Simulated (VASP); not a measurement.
# LaAl2Ag3 (P6/mmm) in VASP: notebook

LaAl2Ag3 is run at these levels: PBEsol; tasks: single point.

All numbers are computed with VASP 6.6.1; they aren't measurements. Logs are shortened: lines on timing, memory, paths and dates and some standing lists are left out, and cuts for length are marked.

**1. The cell of the first run**

Symmetry: P6/mmm, No. 191, hexagonal system. Conventional cell: a = 5.719 Å, b = 5.719 Å, c = 4.182 Å, α = 90.00°, β = 90.00°, γ = 120.00°. Within 4.3 Å of La (site symmetry 6/mmm) lie 6 Al at 3.30 Å and 12 Ag at 3.54 Å and 2 La at 4.18 Å. Al (site symmetry -6m2) has 6 Ag at 2.66 Å and 3 Al at 3.30 Å and 3 La at 3.30 Å within 3.5 Å. Within 3.6 Å of Ag (site symmetry mmm) lie 4 Al at 2.66 Å and 4 Ag at 2.86 Å and 4 La at 3.54 Å.

**2. Single point, PBEsol**

The input, INCAR:

```
SYSTEM = LaAl2Ag3
ALGO = Fast
EDIFF = 1E-6
ENCUT = 520
GGA = PS
ISIF = 2
ISMEAR = 0
LASPH = .TRUE.
LCHARG = .TRUE.
LELF = .TRUE.
LREAL = .FALSE.
LVHAR = .TRUE.
LWAVE = .FALSE.
NBANDS = 34
NELM = 80
PREC = Accurate
SIGMA = 0.05
```

The input, KPOINTS:

```
k-points
0
G
  6 6 8
  0 0 0
```

The input, POSCAR:

```
LaAl2Ag3
1.0
    5.7190546532      0.0000000000      0.0000000000
   -2.8595273266      4.9528466153      0.0000000000
    0.0000000000      0.0000000000      4.1815804057
La Al Ag
1 2 3
Direct
    0.0000000000      0.0000000000      0.0000000000
    0.3333333333      0.6666666667      0.0000000000
    0.6666666667      0.3333333333      0.0000000000
    0.5000000000      0.0000000000      0.5000000000
    0.5000000000      0.5000000000      0.5000000000
    0.0000000000      0.5000000000      0.5000000000
```

Potentials or basis: VASP PAW PBE potentials, release 64 (La, Al, Ag).

Command:

```sh
> cat potpaw_PBE.64/La/POTCAR potpaw_PBE.64/Al/POTCAR potpaw_PBE.64/Ag/POTCAR > POTCAR
> mpirun -np 1 vasp_std > vasp.out
```

OUTCAR:

```text
SYSTEM = LaAl2Ag3
   EDIFF = 1E-6
   ENCUT = 520
   GGA = PS
   ISIF = 2
   ISMEAR = 0
   LASPH = .TRUE.
   LREAL = .FALSE.
   NELM = 80
   PREC = Accurate

 ion  position               nearest neighbor table
   1  0.000  0.000  0.000-   2 3.30   3 3.30   2 3.30   3 3.30   3 3.30   2 3.30   5 3.54   6 3.54
                             5 3.54   6 3.54   6 3.54   6 3.54   5 3.54   5 3.54   4 3.54   4 3.54
   2  0.333  0.667  0.000-   4 2.66   4 2.66   6 2.66   6 2.66   5 2.66   5 2.66   3 3.30   1 3.30
                             3 3.30   1 3.30   1 3.30   3 3.30
   3  0.667  0.333  0.000-   4 2.66   4 2.66   6 2.66   6 2.66   5 2.66   5 2.66   2 3.30   1 3.30
                             2 3.30   1 3.30   1 3.30   2 3.30
   4  0.500  0.000  0.500-   2 2.66   3 2.66   2 2.66   3 2.66   5 2.86   6 2.86   5 2.86   6 2.86
                             1 3.54   1 3.54   1 3.54   1 3.54
   5  0.500  0.500  0.500-   2 2.66   3 2.66   2 2.66   3 2.66   4 2.86   4 2.86   6 2.86   6 2.86
                             1 3.54   1 3.54   1 3.54   1 3.54
   6  0.000  0.500  0.500-   2 2.66   3 2.66   2 2.66   3 2.66   4 2.86   4 2.86   5 2.86   5 2.86
                             1 3.54   1 3.54   1 3.54   1 3.54

  LATTYP: Found a hexagonal cell.
 ALAT       =     5.7190546532
 C/A-ratio  =     0.7311663656

  Lattice vectors:

 A1 = (   5.7190546532,   0.0000000000,   0.0000000000)
 A2 = (  -2.8595273266,   4.9528466153,   0.0000000000)
 A3 = (   0.0000000000,   0.0000000000,   4.1815804057)

Analysis of symmetry for initial positions (statically):
=====================================================================
 Subroutine PRICEL returns:
 Original cell was already a primitive cell.

 Routine SETGRP: Setting up the symmetry group for a
 hexagonal supercell.

 Subroutine GETGRP returns: Found 24 space group operations
 (whereof 24 operations were pure point group operations)
 out of a pool of 24 trial point group operations.

The static configuration has the point symmetry D_6h.

Analysis of symmetry for dynamics (positions and initial velocities):
=====================================================================
 Subroutine PRICEL returns:
 Original cell was already a primitive cell.

 Routine SETGRP: Setting up the symmetry group for a
 hexagonal supercell.

 Subroutine GETGRP returns: Found 24 space group operations
 (whereof 24 operations were pure point group operations)
 out of a pool of 24 trial point group operations.

The dynamic configuration has the point symmetry D_6h.

 Subroutine INISYM returns: Found 24 space group operations
 (whereof 24 operations are pure point group operations),
 and found     1 'primitive' translations

----------------------------------------------------------------------------------------

                                     Primitive cell

  volume of cell :     118.4458

  direct lattice vectors                    reciprocal lattice vectors
     5.719054653  0.000000000  0.000000000     0.174854073  0.100952046  0.000000000
    -2.859527327  4.952846615  0.000000000     0.000000000  0.201904092  0.000000000
     0.000000000  0.000000000  4.181580406     0.000000000  0.000000000  0.239144032

  length of vectors
     5.719054653  5.719054653  4.181580406     0.201904092  0.201904092  0.239144032

  position of ions in fractional coordinates (direct lattice)
     0.000000000  0.000000000  0.000000000
     0.333333333  0.666666667  0.000000000
     0.666666667  0.333333333  0.000000000
     0.500000000  0.000000000  0.500000000
     0.500000000  0.500000000  0.500000000
     0.000000000  0.500000000  0.500000000

  ion indices of the primitive-cell ions
   primitive index   ion index
                 1           1
                 2           2
                 3           3
                 4           4
                 5           5
                 6           6

----------------------------------------------------------------------------------------

 KPOINTS: k-points

Automatic generation of k-mesh.
 Grid dimensions read from file:
 generate k-points for:    6    6    8

 Generating k-lattice:

  Cartesian coordinates                     Fractional coordinates (reciprocal lattice)
     0.029142346  0.016825341  0.000000000     0.166666667  0.000000000  0.000000000
     0.000000000  0.033650682  0.000000000     0.000000000  0.166666667  0.000000000
     0.000000000  0.000000000  0.029893004     0.000000000  0.000000000  0.125000000

  Length of vectors
     0.033650682  0.033650682  0.029893004

  Shift w.r.t. Gamma in fractional coordinates (k-lattice)
     0.000000000  0.000000000  0.000000000

 Subroutine IBZKPT returns following result:
 ===========================================

 Found     35 irreducible k-points:

 Following reciprocal coordinates:
            Coordinates               Weight
  0.000000  0.000000  0.000000      1.000000
  0.166667  0.000000  0.000000      6.000000
  0.333333  0.000000  0.000000      6.000000
  0.500000  0.000000  0.000000      3.000000
  0.166667  0.166667  0.000000      6.000000
  0.333333  0.166667  0.000000     12.000000
[... 16 lines left out ...]
  0.166667  0.000000  0.375000     12.000000
  0.333333  0.000000  0.375000     12.000000
 [... further k-points ...]
   k-points           NKPTS =     35   k-points in BZ     NKDIM =     35   number of bands    NBANDS=     34
   number of dos      NEDOS =    301   number of ions     NIONS =      6
   total plane-waves  NPLWV =  73728
   dimension x,y,z NGX =    48 NGY =   48 NGZ =   32
   dimension x,y,z NGXF=    96 NGYF=   96 NGZF=   64
   ions per type =               1   2   3
   NGX,Y,Z   is equivalent  to a cutoff of  13.95, 13.95, 12.72 a.u.
   NGXF,Y,Z  is equivalent  to a cutoff of  27.91, 27.91, 25.44 a.u.
 SYSTEM =  LaAl2Ag3
   PREC   = accura    normal or accurate (medium, high low for compatibility)
   ISTART =      0    job   : 0-new  1-cont  2-samecut
   ICHARG =      2    charge: 1-file 2-atom 10-const
   ISPIN  =      1    spin polarized calculation?
   LNONCOLLINEAR =      F non collinear calculations
   LSORBIT =      F    spin-orbit coupling
   LASPH  =      T    aspherical Exc in radial PAW
   ENCUT  =  520.0 eV  38.22 Ry    6.18 a.u.  10.63 10.63  7.77*2*pi/ulx,y,z
   NELM   =     80;   NELMIN=  2; NELMDL= -5     # of ELM steps
   EDIFF  = 0.1E-05   stopping-criterion for ELM
   LREAL  =      F    real-space projection
   EDIFFG = 0.1E-04   stopping-criterion for IOM
   NSW    =      0    number of steps for IOM
   IBRION =     -1    ionic relax: 0-MD 1-quasi-New 2-CG
   NFREE  =      0    steps in history (QN), initial steepest desc. (CG)
   ISIF   =      2    stress and relaxation
   ISYM   =      2    0-nonsym 1-usesym 2-fastsym
   POTIM  = 0.5000    time-step for ionic-motion
   TEBEG  =    0.0;   TEEND  =   0.0 temperature during run
   PSTRESS=    0.0 pullay stress
   NELECT =      50.0000    total number of electrons
   NUPDOWN=      -1.0000    fix difference up-down
   EMIN   =  10.00;   EMAX   =-10.00  energy-range for DOS
   EFERMI =   0.00;   METHOD = LEGACY
   ISMEAR =     0;   SIGMA  =   0.05  broadening in eV -4-tet -1-fermi 0-gaus
   EFERMI_NEDOS =   21; number of points for ismear=-14 and -15
   IALGO  =     68    algorithm
   IMIX   =      4    mixing-type and parameters
     AMIX     =   0.40;   BMIX     =  1.00
     AMIX_MAG =   1.60;   BMIX_MAG =  1.00
  volume/ion in A,a.u.               =      19.74       133.22
  Fermi-wavevector in a.u.,A,eV,Ry     =   1.228075  2.320726 20.519882  1.508169
  Thomas-Fermi vector in A             =   2.363014
   LORBIT       =      0    0 simple, 1 ext, 2 COOP (PROOUT), +10 PAW based schemes
   GGA     = PS    functional components
   LHFCALC =     F    Hartree Fock is set to
   AEXX    =    0.0000 exact exchange contribution
   IVDW    =     0    specifies the selected vdW correction
   LEPSILON=     F    determine dielectric tensor
   LRPA    =     F    only Hartree local field effects (RPA)
 non-spin polarized calculation
 RMM-DIIS sequential band-by-band and
 Gauss-broadening in eV      SIGMA  =   0.05
  energy-cutoff  :      520.00
  volume of cell :      118.45
 maximum number of plane-waves:      3226
 NGX is ok and might be reduce to    48
   NGX = 21   NGY = 21   NGZ = 15

 number of electron      49.9999995 magnetization

 Free energy of the ion-electron system (eV)
  ---------------------------------------------------
  ext. energy  EPLUGINS =         0.00000000
  ---------------------------------------------------
  free energy    TOTEN  =       -25.26343898 eV

  energy without entropy =      -25.26047025  energy(sigma->0) =      -25.26195461

 E-fermi :   8.4222     XC(G=0): -11.0936

 val. band max:        8.4148185896   @ k =   0.3333   0.0000   0.2500
 cond. band min:       8.4359117338   @ k =   0.3333   0.3333   0.0000
 fundamental gap:      0.0210931441
 Fermi energy:         8.4221600210

 k-point     1 :       0.0000    0.0000    0.0000
  band No.  band energies     occupation
      1     -24.4838      2.00000
      2      -8.2478      2.00000
      3      -8.2478      2.00000
      4      -8.0156      2.00000
      5      -0.5413      2.00000
      6       1.7636      2.00000
[... 26 lines left out ...]
     33      10.3376      0.00000
     34      10.5261      0.00000

 k-point     2 :       0.1667    0.0000    0.0000
  band No.  band energies     occupation
      1     -24.4836      2.00000
      2      -8.2630      2.00000
      3      -8.2515      2.00000
      4      -8.0164      2.00000
      5      -0.3498      2.00000
      6       1.8517      2.00000
[... 26 lines left out ...]
     33      10.3629      0.00000
     34      10.4840      0.00000

 k-point     3 :       0.3333    0.0000    0.0000
  band No.  band energies     occupation
      1     -24.4831      2.00000
      2      -8.2930      2.00000
      3      -8.2587      2.00000
      4      -8.0181      2.00000
      5       0.1573      2.00000
      6       1.6842      2.00000
[... 26 lines left out ...]
     33      10.3950      0.00000
     34      10.5110      0.00000

 k-point     4 :       0.5000    0.0000    0.0000
  band No.  band energies     occupation
      1     -24.4828      2.00000
      2      -8.3077      2.00000
      3      -8.2623      2.00000
      4      -8.0190      2.00000
      5       0.6379      2.00000
      6       1.2114      2.00000
[... 26 lines left out ...]
     33      10.3607      0.00000
     34      10.8187      0.00000

 k-point     5 :       0.1667    0.1667    0.0000
  band No.  band energies     occupation
      1     -24.4832      2.00000
      2      -8.2827      2.00000
      3      -8.2598      2.00000
      4      -8.0177      2.00000
      5       0.0008      2.00000
      6       1.8853      2.00000
[... 621 lines left out ...]
 k-point    22 :       0.0000    0.0000    0.3750
  band No.  band energies     occupation
      1     -24.4689      2.00000
      2      -8.2766      2.00000
      3      -8.2282      2.00000
      4      -8.2282      2.00000
      5       0.6271      2.00000
      6       1.1441      2.00000
[... 26 lines left out ...]
     33      10.2892      0.00000
     34      10.8619      0.00000

 k-point    23 :       0.1667    0.0000    0.3750
  band No.  band energies     occupation
      1     -24.4688      2.00000
      2      -8.2738      2.00000
      3      -8.2361      2.00000
      4      -8.2296      2.00000
      5       0.7784      2.00000
      6       1.1711      2.00000
[... 26 lines left out ...]
     33      10.2813      0.00000
     34      10.9454      0.00000

 k-point    24 :       0.3333    0.0000    0.3750
  band No.  band energies     occupation
      1     -24.4685      2.00000
      2      -8.2679      2.00000
      3      -8.2520      2.00000
      4      -8.2324      2.00000
      5       1.1403      2.00000
      6       1.2524      2.00000
[... 26 lines left out ...]
     33      10.3803      0.00000
     34      10.5121      0.00000

 [... further k-points ...]

------------------------ aborting loop because EDIFF is reached ----------------------------------------

  FORCE on cell =-STRESS in cart. coord.  units (eV):
  Direction    XX          YY          ZZ          XY          YZ          ZX
  --------------------------------------------------------------------------------------
  -------------------------------------------------------------------------------------
  Total       -0.1309865     -0.1309865     -0.0550452     -0.0000000      0.0000000     -0.0000000
  in kB       -1.7718122     -1.7718122     -0.7445786     -0.0000000      0.0000000     -0.0000000
  external PRESSURE =      -1.4294010 kB  Pullay stress =       0.0000000 kB

 VOLUME and BASIS-vectors are now :
 -----------------------------------------------------------------------------
  energy-cutoff  :      520.00
  volume of cell :      118.45
      direct lattice vectors                 reciprocal lattice vectors
     5.719054653  0.000000000  0.000000000     0.174854073  0.100952046  0.000000000
    -2.859527327  4.952846615  0.000000000     0.000000000  0.201904092  0.000000000
     0.000000000  0.000000000  4.181580406     0.000000000  0.000000000  0.239144032

 POSITION                                       TOTAL-FORCE (eV/Angst)
 -----------------------------------------------------------------------------------
      0.00000      0.00000      0.00000         0.000000      0.000000      0.000000
     -0.00000      3.30190      0.00000         0.000000      0.000000     -0.000000
      2.85953      1.65095      0.00000        -0.000000      0.000000      0.000000
      2.85953      0.00000      2.09079        -0.000000      0.000000      0.000000
      1.42976      2.47642      2.09079         0.000000      0.000000      0.000000
     -1.42976      2.47642      2.09079         0.000000      0.000000      0.000000
 -----------------------------------------------------------------------------------
    total drift:                                0.000000     -0.000000     -0.000000

  FREE ENERGIE OF THE ION-ELECTRON SYSTEM (eV)
  ---------------------------------------------------
  free  energy   TOTEN  =       -25.2634389752 eV

  energy  without entropy=      -25.2604702522  energy(sigma->0) =      -25.26195461
```

Run time: 12 min. Hardware: 1 thread of Intel Xeon 8259CL, shared host; peak memory 0.36 GiB.

What came out:

- Free energy: -25.2634 eV
- Pressure: -0.1 GPa
- Band gap on the k mesh: zero (bands 25 and 26 overlap by 1.00 eV)

Caveat: the PAW data sets were made with another functional, which shifts forces and pressure a little; spin-orbit coupling is left out, which moves the levels of the heavy elements.

[end of part 1 of 2]
